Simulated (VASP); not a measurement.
# CsCdCl3 (P4/mmm) in VASP: single point with r2SCAN

Aim: the single point of CsCdCl3 with r2SCAN.

Everything below comes from runs of VASP 6.6.1. Logs are shortened: lines on timing, memory, paths and dates and some standing lists are left out, and cuts for length are marked.

## (1) The cell of the first run

The structure is tetragonal, space group P4/mmm (No. 123). The conventional cell has a = 5.200 Å, b = 5.200 Å, c = 5.304 Å, α = 90.00°, β = 90.00°, γ = 90.00°. Within 4.8 Å of Cs (site symmetry 4/mmm) lie 12 Cl at 3.68 to 3.71 Å and 8 Cd at 4.53 Å. Cd (site symmetry 4/mmm) has 6 Cl at 2.60 to 2.65 Å within 3.4 Å. Cl (site symmetry mmm) has 2 Cd at 2.60 Å within 3.4 Å. Cl (site symmetry 4/mmm) has 2 Cd at 2.65 Å within 3.5 Å.

## (2) Single point, r2SCAN (strain +0.0200 x Voigt [0, 1, 0, 0, 0, 0])

POSCAR

```
CsCdCl3
1.0
    5.2000000000      0.0000000000      0.0000000000
    0.0000000000      5.3040000000      0.0000000000
    0.0000000000      0.0000000000      5.2000000000
Cs Cd Cl
1 1 3
Direct
    0.0000000000      0.0000000000      0.0000000000
    0.5000000000      0.5000000000      0.5000000000
    0.0000000000      0.5000000000      0.5000000000
    0.5000000000      0.0000000000      0.5000000000
    0.5000000000      0.5000000000      0.0000000000
```

INCAR.step1

```
PREC     = Accurate       # precision mode
ENCUT    = 520            # plane-wave cutoff, eV
ISMEAR   = 0              # smearing method
SIGMA    = 0.05           # smearing width, eV
LREAL    = False          # projectors in reciprocal space
LASPH    = True           # aspherical terms in the spheres
NELM     = 100            # most SCF steps
NBANDS   = 29             # bands
GGA      = PE             # functional
ALGO     = Normal         # electronic algorithm
EDIFF    = 1E-4           # SCF threshold, eV
LWAVE    = True           # write WAVECAR
LCHARG   = False          # write CHGCAR
```

INCAR.step2

```
PREC     = Accurate       # precision mode
ENCUT    = 520            # plane-wave cutoff, eV
EDIFF    = 1E-7           # SCF threshold, eV
ISMEAR   = 0              # smearing method
SIGMA    = 0.05           # smearing width, eV
LREAL    = False          # projectors in reciprocal space
LASPH    = True           # aspherical terms in the spheres
NELM     = 100            # most SCF steps
ALGO     = Normal         # electronic algorithm
ISIF     = 2              # what is computed and relaxed
LWAVE    = False          # write WAVECAR
LCHARG   = True           # write CHGCAR
METAGGA  = R2SCAN         # meta-GGA
LMIXTAU  = True         
LELF     = True           # ELF
LVHAR    = True         
NBANDS   = 29             # bands
ISTART   = 1
```

KPOINTS

```
regular mesh
0
Gamma
  6 6 6
```

Potentials or basis: VASP PAW PBE potentials, release 64 (Cs_sv, Cd, Cl).

Command:

```bash
$ cat potpaw_PBE.64/Cs_sv/POTCAR potpaw_PBE.64/Cd/POTCAR potpaw_PBE.64/Cl/POTCAR > POTCAR
$ cp INCAR.step1 INCAR
$ mpirun -np 1 vasp_std > vasp.out
$ cp INCAR.step2 INCAR
$ mpirun -np 1 vasp_std > vasp.out
```

OUTCAR:

```text
PREC = Accurate
   ENCUT = 520
   EDIFF = 1E-7
   ISMEAR = 0
   LREAL = False
   LASPH = True
   NELM = 100
   ISIF = 2
   METAGGA = R2SCAN
   ISTART = 1

 ion  position               nearest neighbor table
   1  0.000  0.000  0.000-
   2  0.500  0.500  0.500-   3 2.60   5 2.60   5 2.60   3 2.60   4 2.65   4 2.65
   3  0.000  0.500  0.500-   2 2.60   2 2.60
   4  0.500  0.000  0.500-   2 2.65   2 2.65
   5  0.500  0.500  0.000-   2 2.60   2 2.60

  LATTYP: Found a simple tetragonal cell.
 ALAT       =     5.2000000000
 C/A-ratio  =     1.0200000000

  Lattice vectors:

 A1 = (  -5.2000000000,   0.0000000000,   0.0000000000)
 A2 = (   0.0000000000,   0.0000000000,   5.2000000000)
 A3 = (   0.0000000000,   5.3040000000,   0.0000000000)

Analysis of symmetry for initial positions (statically):
=====================================================================
 Subroutine PRICEL returns:
 Original cell was already a primitive cell.

 Routine SETGRP: Setting up the symmetry group for a
 simple tetragonal supercell.

 Subroutine GETGRP returns: Found 16 space group operations
 (whereof 16 operations were pure point group operations)
 out of a pool of 16 trial point group operations.

The static configuration has the point symmetry D_4h.

Analysis of symmetry for dynamics (positions and initial velocities):
=====================================================================
 Subroutine PRICEL returns:
 Original cell was already a primitive cell.

 Routine SETGRP: Setting up the symmetry group for a
 simple tetragonal supercell.

 Subroutine GETGRP returns: Found 16 space group operations
 (whereof 16 operations were pure point group operations)
 out of a pool of 16 trial point group operations.

The dynamic configuration has the point symmetry D_4h.

 Subroutine INISYM returns: Found 16 space group operations
 (whereof 16 operations are pure point group operations),
 and found     1 'primitive' translations

----------------------------------------------------------------------------------------

                                     Primitive cell

  volume of cell :     143.4202

  direct lattice vectors                    reciprocal lattice vectors
     5.200000000  0.000000000  0.000000000     0.192307692  0.000000000  0.000000000
     0.000000000  5.304000000  0.000000000     0.000000000  0.188536953  0.000000000
     0.000000000  0.000000000  5.200000000     0.000000000  0.000000000  0.192307692

  length of vectors
     5.200000000  5.304000000  5.200000000     0.192307692  0.188536953  0.192307692

  position of ions in fractional coordinates (direct lattice)
     0.000000000  0.000000000  0.000000000
     0.500000000  0.500000000  0.500000000
     0.000000000  0.500000000  0.500000000
     0.500000000  0.000000000  0.500000000
     0.500000000  0.500000000  0.000000000

  ion indices of the primitive-cell ions
   primitive index   ion index
                 1           1
                 2           2
                 3           3
                 4           4
                 5           5

----------------------------------------------------------------------------------------

 KPOINTS: regular mesh

Automatic generation of k-mesh.
 Grid dimensions read from file:
 generate k-points for:    6    6    6

 Generating k-lattice:

  Cartesian coordinates                     Fractional coordinates (reciprocal lattice)
     0.032051282  0.000000000  0.000000000     0.166666667  0.000000000  0.000000000
     0.000000000  0.031422826  0.000000000     0.000000000  0.166666667  0.000000000
     0.000000000  0.000000000  0.032051282     0.000000000  0.000000000  0.166666667

  Length of vectors
     0.032051282  0.031422826  0.032051282

  Shift w.r.t. Gamma in fractional coordinates (k-lattice)
     0.000000000  0.000000000  0.000000000

 Subroutine IBZKPT returns following result:
 ===========================================

 Found     40 irreducible k-points:

 Following reciprocal coordinates:
            Coordinates               Weight
  0.000000  0.000000  0.000000      1.000000
  0.166667  0.000000  0.000000      4.000000
  0.333333  0.000000  0.000000      4.000000
  0.500000  0.000000  0.000000      2.000000
  0.000000  0.166667  0.000000      2.000000
  0.166667  0.166667  0.000000      8.000000
[... 16 lines left out ...]
  0.166667  0.333333  0.166667      8.000000
  0.333333  0.333333  0.166667     16.000000
 [... further k-points ...]
   k-points           NKPTS =     40   k-points in BZ     NKDIM =     40   number of bands    NBANDS=     29
   number of dos      NEDOS =    301   number of ions     NIONS =      5
   total plane-waves  NPLWV =  64000
   dimension x,y,z NGX =    40 NGY =   40 NGZ =   40
   dimension x,y,z NGXF=    80 NGYF=   80 NGZF=   80
   ions per type =               1   1   3
   NGX,Y,Z   is equivalent  to a cutoff of  12.79, 12.54, 12.79 a.u.
   NGXF,Y,Z  is equivalent  to a cutoff of  25.58, 25.07, 25.58 a.u.
 SYSTEM =  unknown system
   PREC   = accura    normal or accurate (medium, high low for compatibility)
   ISTART =      1    job   : 0-new  1-cont  2-samecut
   ICHARG =      0    charge: 1-file 2-atom 10-const
   ISPIN  =      1    spin polarized calculation?
   LNONCOLLINEAR =      F non collinear calculations
   LSORBIT =      F    spin-orbit coupling
   LASPH  =      T    aspherical Exc in radial PAW
   ENCUT  =  520.0 eV  38.22 Ry    6.18 a.u.   9.67  9.86  9.67*2*pi/ulx,y,z
   NELM   =    100;   NELMIN=  2; NELMDL=  0     # of ELM steps
   EDIFF  = 0.1E-06   stopping-criterion for ELM
   LREAL  =      F    real-space projection
   EDIFFG = 0.1E-05   stopping-criterion for IOM
   NSW    =      0    number of steps for IOM
   IBRION =     -1    ionic relax: 0-MD 1-quasi-New 2-CG
   NFREE  =      0    steps in history (QN), initial steepest desc. (CG)
   ISIF   =      2    stress and relaxation
   ISYM   =      2    0-nonsym 1-usesym 2-fastsym
   POTIM  = 0.5000    time-step for ionic-motion
   TEBEG  =    0.0;   TEEND  =   0.0 temperature during run
   PSTRESS=    0.0 pullay stress
   NELECT =      42.0000    total number of electrons
   NUPDOWN=      -1.0000    fix difference up-down
   EMIN   =  10.00;   EMAX   =-10.00  energy-range for DOS
   EFERMI =   0.00;   METHOD = LEGACY
   ISMEAR =     0;   SIGMA  =   0.05  broadening in eV -4-tet -1-fermi 0-gaus
   EFERMI_NEDOS =   21; number of points for ismear=-14 and -15
   IALGO  =     38    algorithm
   IMIX   =      4    mixing-type and parameters
     AMIX     =   0.40;   BMIX     =  1.00
     AMIX_MAG =   1.60;   BMIX_MAG =  1.00
  volume/ion in A,a.u.               =      28.68       193.57
  Fermi-wavevector in a.u.,A,eV,Ry     =   1.087146  2.054408 16.080540  1.181886
  Thomas-Fermi vector in A             =   2.223299
   LORBIT       =      0    0 simple, 1 ext, 2 COOP (PROOUT), +10 PAW based schemes
   METAGGA = R2SCAN    functional components
   LHFCALC =     F    Hartree Fock is set to
   AEXX    =    0.0000 exact exchange contribution
   IVDW    =     0    specifies the selected vdW correction
   LEPSILON=     F    determine dielectric tensor
   LRPA    =     F    only Hartree local field effects (RPA)
 non-spin polarized calculation
 Gauss-broadening in eV      SIGMA  =   0.05
  energy-cutoff  :      520.00
  volume of cell :      143.42
 maximum number of plane-waves:      3900
 NGX is ok and might be reduce to    40
   NGX = 19   NGY = 19   NGZ = 19

 number of electron      41.9999999 magnetization

 Free energy of the ion-electron system (eV)
  ---------------------------------------------------
  ext. energy  EPLUGINS =         0.00000000
  ---------------------------------------------------
  free energy    TOTEN  =       -72.09090442 eV

  energy without entropy =      -72.09090442  energy(sigma->0) =      -72.09090442

 E-fermi :  -0.2269     XC(G=0):  -9.0787

 val. band max:       -0.4473303921   @ k =   0.5000   0.5000   0.5000
 cond. band min:       2.0011190953   @ k =   0.0000   0.0000   0.0000
 fundamental gap:      2.4484494874
 Fermi energy:        -0.2268694440

 k-point     1 :       0.0000    0.0000    0.0000
  band No.  band energies     occupation
      1     -19.9205      2.00000
      2     -14.5829      2.00000
      3     -14.1008      2.00000
      4     -14.0088      2.00000
      5      -7.0910      2.00000
      6      -7.0850      2.00000
[... 21 lines left out ...]
     28       7.6453      0.00000
     29      11.3993      0.00000

 k-point     2 :       0.1667    0.0000    0.0000
  band No.  band energies     occupation
      1     -19.9181      2.00000
      2     -14.5477      2.00000
      3     -14.1099      2.00000
      4     -14.0127      2.00000
      5      -7.1066      2.00000
      6      -7.1013      2.00000
[... 21 lines left out ...]
     28       7.9243      0.00000
     29      10.9972      0.00000

 k-point     3 :       0.3333    0.0000    0.0000
  band No.  band energies     occupation
      1     -19.9132      2.00000
      2     -14.4700      2.00000
      3     -14.1360      2.00000
      4     -14.0184      2.00000
      5      -7.4011      2.00000
      6      -7.1358      2.00000
[... 21 lines left out ...]
     28       8.6309      0.00000
     29       9.9119      0.00000

 k-point     4 :       0.5000    0.0000    0.0000
  band No.  band energies     occupation
      1     -19.9108      2.00000
      2     -14.4251      2.00000
      3     -14.1551      2.00000
      4     -14.0203      2.00000
      5      -7.5670      2.00000
      6      -7.1496      2.00000
[... 21 lines left out ...]
     28       9.0155      0.00000
     29       9.1697      0.00000

 k-point     5 :       0.0000    0.1667    0.0000
  band No.  band energies     occupation
      1     -19.9184      2.00000
      2     -14.5618      2.00000
      3     -14.0996      2.00000
      4     -14.0147      2.00000
      5      -7.0982      2.00000
      6      -7.0982      2.00000
[... 21 lines left out ...]
     28       7.8197      0.00000
     29      10.9453      0.00000
[... 510 lines left out ...]
     28       8.9344      0.00000
     29       9.5751      0.00000

 k-point    22 :       0.5000    0.1667    0.1667
  band No.  band energies     occupation
      1     -19.9076      2.00000
      2     -14.3524      2.00000
      3     -14.1588      2.00000
      4     -14.0319      2.00000
      5      -7.5880      2.00000
      6      -7.1678      2.00000
[... 21 lines left out ...]
     28       8.8112      0.00000
     29       9.4040      0.00000

 k-point    23 :       0.1667    0.3333    0.1667
  band No.  band energies     occupation
      1     -19.9104      2.00000
      2     -14.4408      2.00000
      3     -14.1121      2.00000
      4     -14.0315      2.00000
      5      -7.3606      2.00000
      6      -7.1433      2.00000
[... 21 lines left out ...]
     28       8.8449      0.00000
     29       9.4783      0.00000

 k-point    24 :       0.3333    0.3333    0.1667
  band No.  band energies     occupation
      1     -19.9066      2.00000
      2     -14.3513      2.00000
      3     -14.1354      2.00000
      4     -14.0351      2.00000
      5      -7.4944      2.00000
      6      -7.2642      2.00000
[... 21 lines left out ...]
     28       9.0288      0.00000
     29       9.4720      0.00000

 [... further k-points ...]

------------------------ aborting loop because EDIFF is reached ----------------------------------------

  FORCE on cell =-STRESS in cart. coord.  units (eV):
  Direction    XX          YY          ZZ          XY          YZ          ZX
  --------------------------------------------------------------------------------------
  -------------------------------------------------------------------------------------
  Total        0.8528647      0.0494754      0.8528647      0.0000000      0.0000000      0.0000000
  in kB        9.5275344      0.5527004      9.5275344      0.0000000      0.0000000      0.0000000
  external PRESSURE =       6.5359231 kB  Pullay stress =       0.0000000 kB

 VOLUME and BASIS-vectors are now :
 -----------------------------------------------------------------------------
  energy-cutoff  :      520.00
  volume of cell :      143.42
      direct lattice vectors                 reciprocal lattice vectors
     5.200000000  0.000000000  0.000000000     0.192307692  0.000000000  0.000000000
     0.000000000  5.304000000  0.000000000     0.000000000  0.188536953  0.000000000
     0.000000000  0.000000000  5.200000000     0.000000000  0.000000000  0.192307692

 POSITION                                       TOTAL-FORCE (eV/Angst)
 -----------------------------------------------------------------------------------
      0.00000      0.00000      0.00000         0.000000      0.000000      0.000000
      2.60000      2.65200      2.60000         0.000000      0.000000      0.000000
      0.00000      2.65200      2.60000         0.000000      0.000000      0.000000
      2.60000      0.00000      2.60000         0.000000      0.000000      0.000000
      2.60000      2.65200      0.00000         0.000000      0.000000      0.000000
 -----------------------------------------------------------------------------------
    total drift:                                0.000000      0.000000     -0.000000

  FREE ENERGIE OF THE ION-ELECTRON SYSTEM (eV)
  ---------------------------------------------------
  free  energy   TOTEN  =       -72.0909044237 eV

  energy  without entropy=      -72.0909044237  energy(sigma->0) =      -72.09090442
```

It took 11 min on 1 thread of Intel Xeon 8259CL, shared host; peak memory 0.36 GiB.

What came out:

* Free energy: -72.0909 eV
* Pressure: 0.7 GPa
* Band gap on the k mesh: 2.45 eV, indirect (least direct gap 3.03 eV)

Stress tensor (GPa, compression positive):
```
0.95 0.00 0.00
0.00 0.06 0.00
0.00 0.00 0.95
```

Caveat: the cell differs from its parent crystal (strain +0.0200 x Voigt [0, 1, 0, 0, 0, 0]); the PAW data sets were made with another functional, which shifts forces and pressure a little; spin-orbit coupling is left out, which moves the levels of the heavy elements. A k mesh can miss the band edges.
